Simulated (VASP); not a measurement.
# A VASP study of InNi2SbO6 (PBEsol + U): structure first, properties next, part 2 of 2

Wanted: the relaxed cell of InNi2SbO6 and its properties. The start is a computed cell from the Materials Project.

VASP 6.6.1; PBEsol, DFT+U (Ni d 5 eV), spin-polarised from an antiferromagnetic start; plane waves and PAW (In_d, Ni, Sb, O).

Still holding for the runs below: The magnetic state follows from one typed start and may not be the lowest.

So far, gap on the k-mesh (eV): step 2 (full relaxation (PBEsol + U)) 1.58.

## Step 6: Density of states (PBEsol + U)

A density of states needs more k-points than a total energy; ISMEAR = -5 takes tetrahedra, and LORBIT projects the states on the PAW spheres. The mesh is finer than in the run before.

INCAR reads:

```
SYSTEM = InNi2SbO6
PREC = Accurate
ENCUT = 520
EDIFF = 1E-06
NELM = 100
ISMEAR = -5
SIGMA = 0.05
LREAL = .FALSE.
ALGO = Normal
GGA = PS
NBANDS = 67
ISPIN = 2
MAGMOM = 0.003 1.701 -1.707 -0.003 0.005 0.005 0.005 -0.004 -0.004 -0.004
LDAU = .TRUE.
LDAUTYPE = 2
LDAUL = -1 2 -1 -1
LDAUU = 0 5 0 0
LDAUJ = 0 0 0 0
LDAUPRINT = 1
LASPH = .TRUE.
LMAXMIX = 4
LORBIT = 11
LWAVE = .FALSE.
LCHARG = .FALSE.
KPAR = 8
NEDOS = 2001
```

POSCAR reads:

```
InNi2SbO6
1.0
    2.5991060350      1.5006419776      4.6602525691
   -2.5991470921      1.5005708647      4.6602525691
    0.0000410571     -3.0012128423      4.6602525691
In Ni Sb O
1 2 1 6
Direct
    0.2065022235      0.2065022235      0.2065022235
    0.9995977795      0.9995977795      0.9995977795
    0.4944975019      0.4944975019      0.4944975019
    0.6966819362      0.6966819362      0.6966819362
    0.7827743529      0.0912585939      0.4079672835
    0.0912585939      0.4079672835      0.7827743529
    0.4079672835      0.7827743529      0.0912585939
    0.2966428013      0.8790321600      0.6214436973
    0.8790321600      0.6214436973      0.2966428013
    0.6214436973      0.2966428013      0.8790321600
```

KPOINTS reads:

```
Automatic mesh
0
Gamma
9 9 9
0 0 0
```

PAW data sets: In_d, Ni, Sb and O (PBE family, release 64).

Launch:

```sh
$ mpirun -np 8 vasp_std
```

Wall time 3.6 min (8 MPI ranks of Intel Xeon 6975P-C (Granite Rapids), shared host); peak memory 10 GiB; 29 min of CPU time.

This step gave:

| Quantity | Value |
| --- | --- |
| irreducible k-points | 125 |
| Fermi energy | 5.897 eV |
| pressure | -0.01025 GPa |
| valence top at k | -0.4444, 0, -0.1111 |
| gap on the k-mesh | 1.568 eV |

The density of states has structure finer than the step of the table below, so its rows give means over 1 eV, whole bins alone (the curve runs from -12.0 to 8.47 eV). Peaks (eV: height): total up -2.1: 7.27, -1.9: 8.22, -1.7: 7.92, -0.1: 8.91; total down -5.5: 7.51, -1.7: 7.17, -1.4: 9.14, 4.0: 7.38; O p up -1.4: 3.44, -1.0: 3.72, -0.8: 3.46, -0.1: 4.83; O p down -1.4: 4.74, -1.2: 3.57, -1.0: 3.16, -0.8: 2.91; Ni d up -2.1: 2.90, -1.9: 3.16, -1.7: 3.28, 3.8: 4.73.

States under -12.0 eV and over 8.5 eV are left out. Density of states against energy, zero at the valence-band top; means over each step; 7 of 20 lines; values in states/eV/cell:

```tsv
energy (eV)	total up	total down	O p up	O p down	Ni d up	Ni d down	Ni p up
-10	0	0	0	0	0	0	0
-9	0.221	0.247	0.0588	0.0654	0.00647	0.00858	7.4e-4
-8	0.779	0.753	0.198	0.190	0.0248	0.0331	0.00400
-7	0.216	0.218	0.0783	0.0788	0.0247	0.0261	0.00264
-6	2.22	2.44	0.737	0.779	0.624	0.773	0.0260
-5	3.40	2.93	1.15	0.975	1.07	0.924	0.0458
-4	2.92	3.31	1.06	1.17	0.864	1.01	0.0623
-3	4.46	4.31	1.47	1.43	1.90	1.78	0.0813
-2	5.63	5.62	2.27	2.37	2.09	1.97	0.101
-1	4.18	4.44	2.22	2.31	1.01	1.15	0.0553
0	1.98	1.75	1.04	0.909	0.570	0.520	0.0163
1	0	0	0	0	0	0	0
2	0.0588	0.0544	0.0173	0.0160	0.00170	9.4e-4	4.0e-4
3	0.750	0.387	0.176	0.120	0.284	0.0585	0.00452
4	2.19	2.56	0.438	0.499	1.32	1.52	0.0127
5	0.972	0.958	0.311	0.306	0.0379	0.0430	0.00594
6	0.0290	0.0429	0.00986	0.0147	7.9e-4	0.00168	1.1e-4
7	1.31	1.30	0.202	0.201	0.0174	0.0193	0.0352
```

The gap on this mesh is 1.57 eV. In the top eV of the valence band the largest shares in the PAW spheres are O p 53 % and Ni d 27 %; in the lowest eV of the conduction band, O p 30 %, O s 15 % and Sb s 14 %. The rest lies in smaller channels or between the spheres.

## Step 7: Vibrations at Γ (PBEsol + U)

Zone-centre modes test whether the atoms sit at a minimum within this cell. IBRION = 6 takes the force constants from differences of forces between displaced cells, so the forces must be tight.

Edit INCAR of step 6 so:

```diff
@@ -3,5 +3,5 @@
 ENCUT = 520
-EDIFF = 1E-06
+EDIFF = 1E-08
 NELM = 100
-ISMEAR = -5
+ISMEAR = 0
 SIGMA = 0.05
@@ -10,3 +10,3 @@
 GGA = PS
-NBANDS = 67
+NBANDS = 53
 ISPIN = 2
@@ -25,2 +25,6 @@
 KPAR = 8
-NEDOS = 2001
+IBRION = 6
+NFREE = 2
+POTIM = 0.015
+ISIF = 2
+NSW = 1
```

POSCAR is that of step 6.

KPOINTS reads:

```
Automatic mesh
0
Gamma
6 6 6
0 0 0
```

Launch:

```sh
$ mpirun -np 8 vasp_std
```

Elapsed: 47 min, on 8 MPI ranks; peak memory 13 GiB.

The last energy, forces, stress and levels in OUTCAR belong to the last displaced cell, not to the cell of POSCAR.

Numbers from this step:

- bands: 53
- irreducible k-points: 40
- pressure of the cell: -0.01097 GPa
- largest force of the cell: 0.006620 eV/Å

Transverse limit, no LO-TO splitting. Modes at Γ, with each element's share of the kinetic energy:

```tsv
mode	frequency (cm⁻¹)	symmetry	In %	Ni %	Sb %	O %
1	-0.2	acoustic	26	26	27	21
2	-0.2	acoustic	26	26	27	21
3	-0.1	acoustic	25	26	27	21
4	152.4	A	53	29	13	6
5	183.5	E	62	15	16	7
6	183.5	E	62	15	16	7
7	198.5	A	12	61	19	8
8	219.3	E	3	80	14	4
9	219.3	E	3	80	14	4
10	266.7	E	3	54	20	23
11	266.7	E	3	54	20	23
12	273.5	A	6	58	12	24
13	297.9	E	2	10	4	84
14	297.9	E	2	10	4	84
15	331.6	A	2	19	20	58
16	338.1	E	2	5	8	86
17	338.1	E	2	5	8	86
18	400.6	A	2	0	3	95
19	412.5	E	1	7	2	90
20	412.5	E	1	7	2	90
21	437.0	A	0	5	0	95
22	467.9	E	1	4	4	92
23	467.9	E	1	4	4	92
24	515.3	A	0	1	1	98
25	540.8	E	1	0	1	97
26	540.8	E	1	0	1	97
27	593.3	A	0	0	5	95
28	630.9	E	1	0	4	95
29	630.9	E	1	0	4	95
30	666.9	A	0	0	0	100
```

Displacements in mode 4 (152.4 cm⁻¹), the largest set to 1:
```
In1  0.00  0.00  1.00
Ni2  0.00  0.00  0.40
Ni3  0.00  0.00 -0.95
Sb4  0.00  0.00 -0.47
O5   0.17  0.03 -0.18
O6  -0.06 -0.16 -0.18
O7  -0.11  0.13 -0.18
O8   0.03 -0.31 -0.34
O9  -0.28  0.13 -0.34
O10  0.25  0.18 -0.34
```

Displacements in mode 5 (183.5 cm⁻¹), the largest set to 1:
```
In1 -1.00 -0.42  0.00
Ni2  0.55  0.43  0.00
Ni3  0.00  0.26  0.00
Sb4  0.53 -0.07  0.00
O5   0.30  0.05 -0.08
O6   0.48  0.27 -0.11
O7   0.20  0.32  0.18
O8   0.28  0.30 -0.02
O9  -0.25  0.24  0.10
O10  0.07 -0.18 -0.08
```

The three acoustic modes lie within 0.2 cm⁻¹ of zero, and all others are real. By the characters of their eigenvectors the optical modes sort into (cm⁻¹) Raman active: A 152, E 184, A 199, E 219, E 267, A 274, E 298, A 332, E 338, A 401 and more; infrared active: A 152, E 184, A 199, E 219, E 267, A 274, E 298, A 332, E 338, A 401 and more.

## Step 8: Volume scan with PBEsol + U, volume scale 0.94

An equation of state needs energies on both sides of the minimum, all on one mesh and cutoff.

Edit INCAR of step 7 so:

```diff
@@ -3,3 +3,3 @@
 ENCUT = 520
-EDIFF = 1E-08
+EDIFF = 1E-06
 NELM = 100
@@ -25,6 +25,2 @@
 KPAR = 8
-IBRION = 6
-NFREE = 2
-POTIM = 0.015
 ISIF = 2
-NSW = 1
```

Edit POSCAR of step 7 so:

```diff
@@ -2,5 +2,5 @@
 1.0
-    2.5991060350      1.5006419776      4.6602525691
-   -2.5991470921      1.5005708647      4.6602525691
-    0.0000410571     -3.0012128423      4.6602525691
+    2.5460481670      1.4700080354      4.5651186798
+   -2.5460883859      1.4699383742      4.5651186798
+    0.0000402190     -2.9399464096      4.5651186798
 In Ni Sb O
```

KPOINTS is that of step 7.

Launch:

```sh
$ mpirun -np 8 vasp_std
```

Run time: 49 s. Hardware: 8 MPI ranks; peak memory 4.2 GiB.

The scan keeps the cell's shape and the fractional positions fixed.

Numbers from this step:

| Property | Result |
| --- | --- |
| SCF cycles | 21 |
| free energy (TOTEN) | -60.1698 eV |
| Fermi energy | 7.097 eV |
| pressure | 13.95 GPa |
| valence top at k | -0.3333, 0.1667, 0 |
| gap on the k-mesh | 1.938 eV |
| least direct gap on the k-mesh | 2.032 eV |

Force by atom:

```tsv
atom	x (eV/Å)	y (eV/Å)	z (eV/Å)	size
In1	0.000	0.000	0.054	0.054
Ni2	0.000	0.000	-0.022	0.022
Ni3	0.000	0.000	-0.111	0.111
Sb4	0.000	0.000	0.289	0.289
O5	-0.252	0.215	0.148	0.363
O6	0.312	0.110	0.148	0.363
O7	-0.061	-0.326	0.148	0.363
O8	-0.254	-0.192	-0.219	0.386
O9	-0.039	0.316	-0.219	0.386
O10	0.293	-0.124	-0.219	0.386
```

The pressure here is 13.95 GPa.

## Step 9: Volume scan with PBEsol + U, volume scale 0.96

INCAR is that of step 8.

Edit POSCAR of step 8 so:

```diff
@@ -2,5 +2,5 @@
 1.0
-    2.5460481670      1.4700080354      4.5651186798
-   -2.5460883859      1.4699383742      4.5651186798
-    0.0000402190     -2.9399464096      4.5651186798
+    2.5639786744      1.4803605458      4.5972684621
+   -2.5640191766      1.4802903940      4.5972684621
+    0.0000405022     -2.9606509397      4.5972684621
 In Ni Sb O
```

KPOINTS is that of step 8.

Launch:

```sh
$ mpirun -np 8 vasp_std
```

The job ended after 60 s (8 MPI ranks; peak memory 4.5 GiB; 7.9 min of CPU time).

Numbers from this step:

| Property | Result |
| --- | --- |
| free energy (TOTEN) | -60.3270 eV |
| Fermi energy | 6.795 eV |
| pressure | 8.759 GPa |
| gap on the k-mesh | 1.811 eV |
| least direct gap on the k-mesh | 1.907 eV |

Force by atom:

```tsv
atom	x (eV/Å)	y (eV/Å)	z (eV/Å)	size
In1	0.000	0.000	0.035	0.035
Ni2	0.000	0.000	-0.013	0.013
Ni3	0.000	0.000	-0.074	0.074
Sb4	0.000	0.000	0.182	0.182
O5	-0.157	0.136	0.094	0.228
O6	0.196	0.068	0.094	0.228
O7	-0.039	-0.204	0.094	0.228
O8	-0.161	-0.122	-0.138	0.245
O9	-0.025	0.201	-0.138	0.245
O10	0.186	-0.079	-0.138	0.245
```

The pressure falls from 13.95 to 8.76 GPa.

The run ends at a pressure of 8.76 GPa, with forces up to 0.24 eV/Å.

## Step 10: Volume scan with PBEsol + U, volume scale 0.98

INCAR is that of step 9.

Edit POSCAR of step 9 so:

```diff
@@ -2,5 +2,5 @@
 1.0
-    2.5639786744      1.4803605458      4.5972684621
-   -2.5640191766      1.4802903940      4.5972684621
-    0.0000405022     -2.9606509397      4.5972684621
+    2.5816618447      1.4905702515      4.6289747638
+   -2.5817026263      1.4904996158      4.6289747638
+    0.0000407815     -2.9810698673      4.6289747638
 In Ni Sb O
```

KPOINTS is that of step 9.

Launch:

```sh
$ mpirun -np 8 vasp_std
```

Run time: 62 s. Hardware: 8 MPI ranks; peak memory 4.5 GiB.

The pressure falls from 8.76 to 4.13 GPa.

The run ends at a pressure of 4.13 GPa, with forces up to 0.12 eV/Å.

## Step 11: Volume scan with PBEsol + U, volume scale 1

INCAR is that of step 10.

Edit POSCAR of step 10 so:

```diff
@@ -2,5 +2,5 @@
 1.0
-    2.5816618447      1.4905702515      4.6289747638
-   -2.5817026263      1.4904996158      4.6289747638
-    0.0000407815     -2.9810698673      4.6289747638
+    2.5991060350      1.5006419776      4.6602525691
+   -2.5991470921      1.5005708647      4.6602525691
+    0.0000410571     -3.0012128423      4.6602525691
 In Ni Sb O
```

KPOINTS is that of step 10.

Launch:

```sh
$ mpirun -np 8 vasp_std
```

Wall time 64 s (8 MPI ranks); peak memory 4.6 GiB.

The pressure falls from 4.13 to -0.01 GPa.

The run ends at a pressure of -0.01 GPa, with forces up to 0.0066 eV/Å.

## Step 12: Volume scan with PBEsol + U, volume scale 1.02

INCAR is that of step 11.

Edit POSCAR of step 11 so:

```diff
@@ -2,5 +2,5 @@
 1.0
-    2.5991060350      1.5006419776      4.6602525691
-   -2.5991470921      1.5005708647      4.6602525691
-    0.0000410571     -3.0012128423      4.6602525691
+    2.6163191594      1.5105802936      4.6911160683
+   -2.6163604884      1.5105087097      4.6911160683
+    0.0000413290     -3.0210890033      4.6911160683
 In Ni Sb O
```

KPOINTS is that of step 11.

Launch:

```sh
$ mpirun -np 8 vasp_std
```

The job ended after 65 s (8 MPI ranks; peak memory 4.6 GiB).

The pressure falls from -0.01 to -3.70 GPa.

The run ends at a pressure of -3.70 GPa, with forces up to 0.10 eV/Å.

## Step 13: Volume scan with PBEsol + U, volume scale 1.04

INCAR is that of step 12.

Edit POSCAR of step 12 so:

```diff
@@ -2,5 +2,5 @@
 1.0
-    2.6163191594      1.5105802936      4.6911160683
-   -2.6163604884      1.5105087097      4.6911160683
-    0.0000413290     -3.0210890033      4.6911160683
+    2.6333087209      1.5203895314      4.7215787146
+   -2.6333503183      1.5203174827      4.7215787146
+    0.0000415974     -3.0407070140      4.7215787146
 In Ni Sb O
```

KPOINTS is that of step 12.

Launch:

```sh
$ mpirun -np 8 vasp_std
```

It took 67 s on 8 MPI ranks; peak memory 4.6 GiB; 8.7 min of CPU time.

The pressure falls from -3.70 to -6.99 GPa.

The run ends at a pressure of -6.99 GPa, with forces up to 0.20 eV/Å.

## Step 14: Volume scan with PBEsol + U, volume scale 1.06

A prediction first. A parabola through the 6 pressures of evenly scaled cells so far, P = -0.02 -196.1 t +475 t² GPa with t = ln(V/V₁) and V₁ the volume at scale 1, gives -9.84 GPa at t = +0.0583.

INCAR is that of step 13.

Edit POSCAR of step 13 so:

```diff
@@ -2,5 +2,5 @@
 1.0
-    2.6333087209      1.5203895314      4.7215787146
-   -2.6333503183      1.5203174827      4.7215787146
-    0.0000415974     -3.0407070140      4.7215787146
+    2.6500818401      1.5300738022      4.7516532752
+   -2.6501237025      1.5300012946      4.7516532752
+    0.0000418623     -3.0600750968      4.7516532752
 In Ni Sb O
```

KPOINTS is that of step 13.

Launch:

```sh
$ mpirun -np 8 vasp_std
```

Wall time 68 s (8 MPI ranks); peak memory 4.6 GiB; 8.9 min of CPU time.

The pressure falls from -6.99 to -9.93 GPa. The parabola predicted -9.84 GPa, +0.10 GPa off.

## Step 15: The series together

Times are for 8 MPI ranks of Intel Xeon 6975P-C (Granite Rapids), shared host. The series side by side:

```tsv
no.	volume scale	energy above the lowest point (meV/atom)	pressure (GPa)	gap on the k-mesh (eV)	time	memory (GiB)
1	0.94	27.83	13.95	1.938	49 s	4.2
2	0.96	12.11	8.759	1.811	60 s	4.5
3	0.98	3.07	4.127	1.692	62 s	4.5
4	1	0	-0.005509	1.578	64 s	4.6
5	1.02	2.26	-3.701	1.470	65 s	4.6
6	1.04	9.28	-6.994	1.368	67 s	4.6
7	1.06	20.54	-9.933	1.271	68 s	4.6
```

## Step 16: Fit for PBEsol + U

This step: Birch-Murnaghan fit, PBEsol, DFT+U (Ni d 5 eV); plane waves and PAW (VASP 6.6.1).

Derived from the runs above.

This step gave:

* pressure derivative of the bulk modulus: 4.666
* r.m.s. error of the fit: 1.72e-6 eV/atom
* minimum inside the sampled range: yes
* bulk modulus: 194.4 GPa
* equilibrium volume of the fit: 10.92 Å³/atom

Energy above the fitted minimum against volume:

```tsv
volume (Å³/atom)	energy above the fitted minimum (eV/atom)
10.251	0.0278
10.470	0.0121
10.688	0.00308
10.906	7.3e-6
11.124	0.00227
11.342	0.00929
11.560	0.0205
```

The fitted volume lies +0.11 % from the relaxed one. At a finite cutoff and mesh the minimum of the energy and the zero of the stress don't quite coincide, and the relaxation stops at a threshold. The atoms bear forces along the scan, since they were held; freeing them would lower the modulus.

## Step 17: Optical spectrum (PBEsol + U)

This step: PBEsol, DFT+U (Ni d 5 eV), spin-polarised from an antiferromagnetic start; plane waves and PAW (In_d, Ni, Sb, O) (VASP 6.6.1).

LOPTICS sums transitions from filled to empty bands. The mesh is finer than in the run before. NBANDS is raised for it.

Edit INCAR of step 14 so:

```diff
@@ -10,3 +10,3 @@
 GGA = PS
-NBANDS = 53
+NBANDS = 117
 ISPIN = 2
@@ -25,2 +25,4 @@
 KPAR = 8
-ISIF = 2
+LOPTICS = .TRUE.
+NEDOS = 1500
+CSHIFT = 0.1
```

Edit POSCAR of step 14 so:

```diff
@@ -2,5 +2,5 @@
 1.0
-    2.6500818401      1.5300738022      4.7516532752
-   -2.6501237025      1.5300012946      4.7516532752
-    0.0000418623     -3.0600750968      4.7516532752
+    2.5991060350      1.5006419776      4.6602525691
+   -2.5991470921      1.5005708647      4.6602525691
+    0.0000410571     -3.0012128423      4.6602525691
 In Ni Sb O
```

KPOINTS reads:

```
Automatic mesh
0
Gamma
9 9 9
0 0 0
```

Launch:

```sh
$ mpirun -np 8 vasp_std
```

It took 6.4 min on 8 MPI ranks; peak memory 30 GiB; 51 min of CPU time.

These are independent-particle spectra without excitons or local fields, and fine structure depends on the mesh and on CSHIFT.

Numbers from this step:

```
SCF cycles                     : 21
bands                          : 117
irreducible k-points           : 125
free energy (TOTEN)            : -60.4481 eV
Fermi energy                   : 6.100 eV
pressure                       : -0.009164 GPa
valence top at k               : -0.4444, 0, -0.1111
gap on the k-mesh              : 1.568 eV
least direct gap on the k-mesh : 1.676 eV
```

Imaginary dielectric function against photon energy; read off at these points:

```tsv
photon energy (eV)	xx	zz
0.00	0	0
0.50	0.0136	0.0131
1.00	0.0308	0.0297
1.50	0.0650	0.0590
2.00	0.255	0.235
2.50	0.640	0.763
3.00	1.23	1.36
3.50	2.18	2.09
4.00	3.62	3.06
4.16	4.10	3.26
4.50	3.75	3.69
5.00	3.89	4.12
5.36	4.81	4.07
5.50	4.61	3.86
6.00	3.94	3.58
6.50	3.29	2.69
7.00	3.25	2.61
7.50	3.56	2.82
8.00	3.80	3.25
8.50	3.56	3.08
9.00	3.94	3.30
9.50	3.64	3.53
9.76	3.48	3.60
10.00	3.35	3.53
10.50	2.99	3.09
11.00	2.75	2.81
11.50	2.75	2.80
12.00	2.79	3.02
12.50	2.90	2.91
13.00	2.83	2.91
13.50	2.80	3.17
14.00	2.92	3.35
14.50	3.04	3.22
14.69	3.09	3.14
15.00	2.96	3.04
15.50	2.78	2.99
16.00	2.64	2.78
16.50	2.34	2.46
17.00	2.09	2.10
17.50	1.85	1.77
18.00	1.64	1.55
18.50	1.31	1.33
19.00	1.16	1.17
19.50	1.03	1.08
20.00	0.895	0.975
20.50	0.803	0.895
21.00	0.731	0.790
21.50	0.725	0.722
22.00	0.680	0.689
22.50	0.643	0.715
23.00	0.646	0.654
23.50	0.590	0.618
24.00	0.489	0.503
24.50	0.524	0.501
```

The real dielectric function by photon energy:

```tsv
photon energy (eV)	xx	zz
0.0	5.19	5.00
0.5	5.22	5.03
1.0	5.33	5.13
1.5	5.55	5.34
2.0	5.92	5.74
2.5	6.41	6.28
3.0	6.68	6.28
3.5	6.79	6.48
4.0	6.51	5.76
4.5	4.95	5.18
5.0	5.02	4.35
5.5	3.58	3.27
6.0	3.13	3.10
6.5	2.97	2.52
7.0	3.26	3.27
7.5	2.93	3.29
8.0	2.74	3.06
8.5	2.57	2.71
9.0	2.09	2.69
9.5	1.59	2.41
10.0	1.37	1.82
10.5	1.24	1.42
11.0	1.31	1.63
11.5	1.49	1.82
12.0	1.40	1.55
12.5	1.29	1.47
13.0	1.09	1.46
13.5	0.966	1.37
14.0	0.939	0.942
14.5	0.767	0.588
15.0	0.317	0.328
15.5	0.123	0.147
16.0	-0.124	-0.195
16.5	-0.348	-0.481
17.0	-0.369	-0.499
17.5	-0.412	-0.537
18.0	-0.500	-0.482
18.5	-0.506	-0.396
19.0	-0.336	-0.324
19.5	-0.280	-0.210
20.0	-0.170	-0.147
20.5	-0.0954	-0.132
21.0	0.0255	-0.0430
21.5	0.0839	0.0375
22.0	0.154	0.142
22.5	0.180	0.153
23.0	0.271	0.212
23.5	0.164	0.116
24.0	0.299	0.234
24.5	0.375	0.282
```

## Step 18: Total energy, forces and stress (PBEsol + U), changed input

A single point gives energy, forces and stress at these settings. Some settings are moved from the usual, to see what they do.

Edit INCAR of step 17 so:

```diff
@@ -2,3 +2,3 @@
 PREC = Accurate
-ENCUT = 520
+ENCUT = 450
 EDIFF = 1E-06
@@ -10,3 +10,3 @@
 GGA = PS
-NBANDS = 117
+NBANDS = 53
 ISPIN = 2
@@ -25,4 +25,2 @@
 KPAR = 8
-LOPTICS = .TRUE.
-NEDOS = 1500
-CSHIFT = 0.1
+ISIF = 2
```

POSCAR is that of step 17.

KPOINTS reads:

```
Automatic mesh
0
Gamma
6 6 6
0 0 0
```

Launch:

```sh
$ mpirun -np 8 vasp_std
```

The job ended after 48 s (8 MPI ranks; peak memory 3.9 GiB; 6.3 min of CPU time).

The cutoff falls from 520 to 450 eV, which shrinks the basis; the stress suffers most (Pulay stress), and PAW energies need not rise evenly as the basis shrinks.

This step gave:

```
SCF cycles           : 22
bands                : 53
irreducible k-points : 40
free energy (TOTEN)  : -60.4640 eV
Fermi energy         : 6.130 eV
pressure             : -1.361 GPa
valence top at k     : -0.3333, 0.1667, 0
gap on the k-mesh    : 1.578 eV
```

Against the sound run “volume scan with PBEsol + U”, the energy at zero smearing moves by -1.6 meV an atom, the pressure by -1.36 GPa and the gap by +0.00 eV.

## Step 19: Outcome

```yaml
relaxed_volume: 10.91 Å³/atom
relaxed_conventional_cell_a_b_c: 5.198, 5.198, 13.981 Å; angles 90.0, 90.0, 120.0°
space_group_after_relaxing_within_0p02_a: R3 (No. 146)
moment_of_the_cell_9x9x9_mesh: 0 μB
largest_site_moment_9x9x9_mesh: -1.71 μB on Ni3
band_gap: 1.58 eV, indirect (least direct gap of that run 1.68 eV)
gap_among_the_points_of_the_dos_mesh_alone_an_upper_bound: 1.57 eV
highest_zone_centre_mode: 667 cm⁻¹
bulk_modulus_from_the_fit: 194 GPa
volume_from_the_fit: 10.9 Å³/atom
strongest_peak_of_eps_2_mean_over_directions: 5.36 eV
eps_1_at_zero_frequency_no_local_fields_mean: 5.12
```

With PBEsol + U, InNi2SbO6 relaxes to 10.91 Å³/atom in space group R3, has an indirect gap of 1.58 eV, keeps moments of up to 1.71 μB (9×9×9 mesh) and has a bulk modulus of 194 GPa at fixed shape and positions, an upper bound. Bands along the symmetry lines (PBEsol + U), spin up: The path shows an indirect gap of 1.58 eV (valence top between L and B1, conduction bottom at Γ). The least direct gap is 1.68 eV. Bands along the symmetry lines (PBEsol + U), spin down: On this path the gap is indirect, 1.62 eV, with the valence top at L and the conduction bottom at Γ. The least direct gap is 1.79 eV. Vibrations at Γ (PBEsol + U): The highest mode in this list at Γ, 666.9 cm⁻¹, is mostly motion of O (100 % of the kinetic energy). Spin-orbit coupling is left out, and with elements this heavy it would split and shift bands near the edges, and it can change the kind of a small gap. Only the typed magnetic starts were tried, so the magnetic ground state may differ and with it the other results. Modes at Γ alone can't show that the crystal is stable at other wave vectors, and the LO-TO splitting is not included. No search among competing phases was made, and a listed structure need not be the one stable at ambient conditions. All values are for a static lattice at zero temperature.

Computed beside measured:

| quantity | measured | PBEsol, DFT+U |
| --- | --- | --- |
| moment of Ni (spin part, within the PAW sphere) (μB) | 1.89 | 1.71 (-9.7 %) |

Measured values from arxiv:1304.0474 (2013).

How well it matches: The moment of Ni is off by -9.7 %.

[Lines on the potential files, build, host, timing and source positions are cut from VASP's logs without a mark.]

[Logs are printed without paths, hosts, clocks, repeated set-up lines and the standing remarks that a program may print on its own settings, such as how far it seeks lower states.]

[Hosts, paths, dates, database ids (printed as entryN), source tags and the programs' standing remarks are cut or masked in the printed files.]

[A measured line is paired with the nearest computed mode of its activity, which favours agreement.]

[In band tables of VASP the shares of atoms and orbitals are scaled to a sum of 1 inside the atoms' spheres.]
